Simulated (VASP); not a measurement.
# MgS, self-consistent run: which settings are enough?

MgS, P1 (no. 1), 24 atoms in the cell. R2SCAN; PAW potentials S, Mg (PBE set). VASP 6.6.1.

Wanted: energy within 2 meV/atom; forces within 0.01 eV/Å.

What the run is for: forces in a large cell; Accuracy asked: standard; Cell repeated: 2 × 2 × 3.

POSCAR:
```
MgS
1.0
    0.0000000000      5.2033000000      5.2033000000
    5.2033000000      0.0000000000      5.2033000000
    7.8049500000      7.8049500000      0.0000000000
S Mg
12 12
Direct
    0.2527930000      0.2494100000      0.1721350000
    0.2457930000      0.2539460000      0.4968490000
    0.2565380000      0.2422500000      0.8347150000
    0.2497450000      0.7510670000      0.1681940000
    0.2527910000      0.7434970000      0.4982000000
    0.2541290000      0.7540590000      0.8331200000
    0.7534420000      0.2469660000      0.1676910000
    0.7521970000      0.2537170000      0.4948410000
    0.7408230000      0.2528000000      0.8347880000
    0.7533200000      0.7557030000      0.1659330000
    0.7489020000      0.7562810000      0.4918430000
    0.7455820000      0.7459250000      0.8326740000
    0.0062320000     -0.0015080000     -0.0016420000
   -0.0018570000      0.0046870000      0.3264000000
   -0.0016370000     -0.0033840000      0.6702280000
    0.0023020000      0.5028980000     -0.0023790000
   -0.0000970000      0.4969170000      0.3367870000
   -0.0054350000      0.5063030000      0.6683400000
    0.5011810000     -0.0050980000     -0.0020510000
    0.5047720000      0.0002910000      0.3284200000
    0.5043200000      0.0002440000      0.6637460000
    0.5121270000      0.4977940000     -0.0050880000
    0.4928890000      0.5062830000      0.3416920000
    0.5001680000      0.4998800000      0.6641620000
```

The series start from Plane-wave cutoff (eV): 300; Projection operators (LREAL): Auto, ROPT -0.00025; Precision mode (PREC): Normal; Electronic threshold (eV): 1e-5; Parallel layout: defaults; Electronic algorithm: ALGO=Normal; Bands a block (NSIM): NSIM=4; Data layout and linear algebra: defaults. Each series keeps the choices made before it, and each single choice may use up half of a tolerance.

## Plane-wave cutoff (eV)

| Plane-wave cutoff (eV) | Energy less reference (meV/atom) | Forces, largest deviation (eV/Å) | SCF iterations | Time (s) |
|---|---|---|---|---|
| 230 | 2.1 | 0.021 | 16 | 29 |
| 260 | 3.4 | 0.014 | 19 | 40 |
| 300 | 1.2 | 0.014 | 22 | 48 |
| 340 | 0.4 | 0.017 | 18 | 56 |
| 420 (reference) | 0.0 | 0.000 | 19 | 77 |

Chosen: 420; the next looser run is off by more than half of the tolerance, so convergence isn't shown beyond this value.

## Projection operators (LREAL)

| Projection operators (LREAL) | Energy less reference (meV/atom) | Forces, largest deviation (eV/Å) | SCF iterations | Time (s) |
|---|---|---|---|---|
| Auto, ROPT -0.005 | -2.1 | 0.221 | 19 | 68 |
| Auto, ROPT -0.002 | -1.0 | 0.055 | 19 | 67 |
| Auto, ROPT -0.001 | 0.2 | 0.017 | 19 | 68 |
| Auto, ROPT -0.0005 | 0.0 | 0.017 | 19 | 70 |
| Auto, ROPT -0.00025 | -0.3 | 0.002 | 19 | 77 |
| Auto, ROPT -0.0001 | -0.3 | 0.001 | 19 | 75 |
| False (reference) | 0.0 | 0.000 | 19 | 70 |

Chosen: Auto, ROPT -0.00025, the loosest value from which every tighter one stays within half of the tolerance.

## Precision mode (PREC)

| Precision mode (PREC) | Energy less reference (meV/atom) | Forces, largest deviation (eV/Å) | SCF iterations | Time (s) |
|---|---|---|---|---|
| SingleN | -2.0 | 0.046 | 24 | 85 |
| Normal | 0.0 | 0.010 | 19 | 77 |
| Accurate (reference) | 0.0 | 0.000 | 19 | 156 |

Chosen: Accurate; the one before it in the list is off by more than half of the tolerance.

## Electronic threshold (eV)

| Electronic threshold (eV) | Energy less reference (meV/atom) | Forces, largest deviation (eV/Å) | SCF iterations | Time (s) |
|---|---|---|---|---|
| 0.001 | 0.2 | 0.001 | 16 | 130 |
| 0.0001 | 0.0 | 0.000 | 18 | 145 |
| 1e-5 | 0.0 | 0.001 | 19 | 156 |
| 1e-6 | 0.0 | 0.001 | 19 | 159 |
| 1e-7 (reference) | 0.0 | 0.000 | 39 | 303 |

Chosen: 0.001.

## Parallel layout

| Parallel layout | Energy less reference (meV/atom) | Forces, largest deviation (eV/Å) | SCF iterations | Time (s) |
|---|---|---|---|---|
| defaults | 0.0 | 0.000 | 16 | 130 |
| NCORE=2 | 0.0 | 0.000 | 16 | 91 |
| NCORE=4 | 0.0 | 0.001 | 16 | 84 |
| NCORE=8 | 0.0 | 0.001 | 16 | 86 |
| KPAR=2 | 0.0 | 0.000 | 16 | 123 |
| KPAR=2 NCORE=2 | 0.0 | 0.001 | 16 | 108 |
| KPAR=4 | 0.0 | 0.001 | 16 | 139 |
| KPAR=4 NCORE=2 | 0.0 | 0.001 | 16 | 93 |
| NPAR=2 | 0.0 | 0.001 | 16 | 85 |

Chosen: NCORE=4, the fastest of those that stay within half of the tolerance.

## Electronic algorithm

| Electronic algorithm | Energy less reference (meV/atom) | Forces, largest deviation (eV/Å) | SCF iterations | Time (s) |
|---|---|---|---|---|
| ALGO=Normal | 0.0 | 0.000 | 16 | 84 |
| ALGO=Fast | -0.7 | 0.012 | 14 | 95 |
| ALGO=VeryFast | -0.1 | 0.001 | 23 | 151 |
| ALGO=All ISEARCH=1 | -0.1 | 0.008 | 12 | 82 |

Chosen: ALGO=Normal; no other choice that stays within half of the tolerance saves 30 % of the time.

## Bands a block (NSIM)

| Bands a block (NSIM) | Energy less reference (meV/atom) | Forces, largest deviation (eV/Å) | SCF iterations | Time (s) |
|---|---|---|---|---|
| NSIM=4 | 0.0 | 0.000 | 16 | 84 |
| NSIM=1 | 0.0 | 0.005 | 15 | 86 |
| NSIM=2 | 0.0 | 0.001 | 16 | 91 |
| NSIM=8 | -0.2 | 0.001 | 18 | 119 |
| NSIM=16 | 0.0 | 0.001 | 14 | 104 |

Chosen: NSIM=4.

## Data layout and linear algebra

| Data layout and linear algebra | Energy less reference (meV/atom) | Forces, largest deviation (eV/Å) | SCF iterations | Time (s) |
|---|---|---|---|---|
| defaults | 0.0 | 0.000 | 16 | 84 |
| LPLANE=False | 0.0 | 0.000 | 16 | 160 |
| LSCALAPACK=False | 0.0 | 0.000 | 16 | 86 |
| LSCALU=True | 0.0 | 0.000 | 16 | 86 |

Chosen: defaults.

## All choices together

| Input | Energy less reference (meV/atom) | Forces, largest deviation (eV/Å) | Time (s) |
|---|---|---|---|
| the program's defaults (naive) | 3.5 | 0.009 | 18 |
| chosen settings | -0.1 | 0.001 | 84 |
| reference settings throughout | 0.0 | 0.000 | 284 |

The chosen settings stay within the tolerance of the reference run, but the reference itself isn't shown to be converged in: Plane-wave cutoff (eV).

## The input

INCAR:
```
  METAGGA = R2SCAN
  ISMEAR = 0
  SIGMA = 0.03
  LWAVE = False
  LCHARG = False
  ISIF = 2
  ISYM = 0
  PREC = Accurate
  LASPH = True
  LREAL = Auto
  ALGO = Normal
  EDIFF = 0.001
  NELM = 120
  GGA_COMPAT = False
  ENCUT = 420
  EFERMI = MIDGAP
  LMIXTAU = True
  ROPT = -0.00025 -0.00025
  NCORE = 4
  NSIM = 4
```

KPOINTS:
```
k-points
0
Gamma
  2 2 2
```

Commands:
```
cat potpaw_PBE.64/S/POTCAR potpaw_PBE.64/Mg/POTCAR > POTCAR
mpirun -np 8 vasp_std > vasp.out
```

Limits: Only the k mesh 2 × 2 × 2 was run, so its error is untested.

The chosen input took VASP 6.6.1 84 s on 8 cores (AMD EPYC 7R13 (Zen 3)), a shared host.

## An input that fails: Gamma-only program on a mesh of k points

VASP's message: You are using the Gamma-point-only version with more than one k-point or some other non-Gamma k-point.

Changes against the starting input:
```
- NELM = 120
+ NELM = 61
- vasp_std
+ vasp_gam
(KPOINTS)
-k-points
+Automatic mesh
+  0 0 0
```
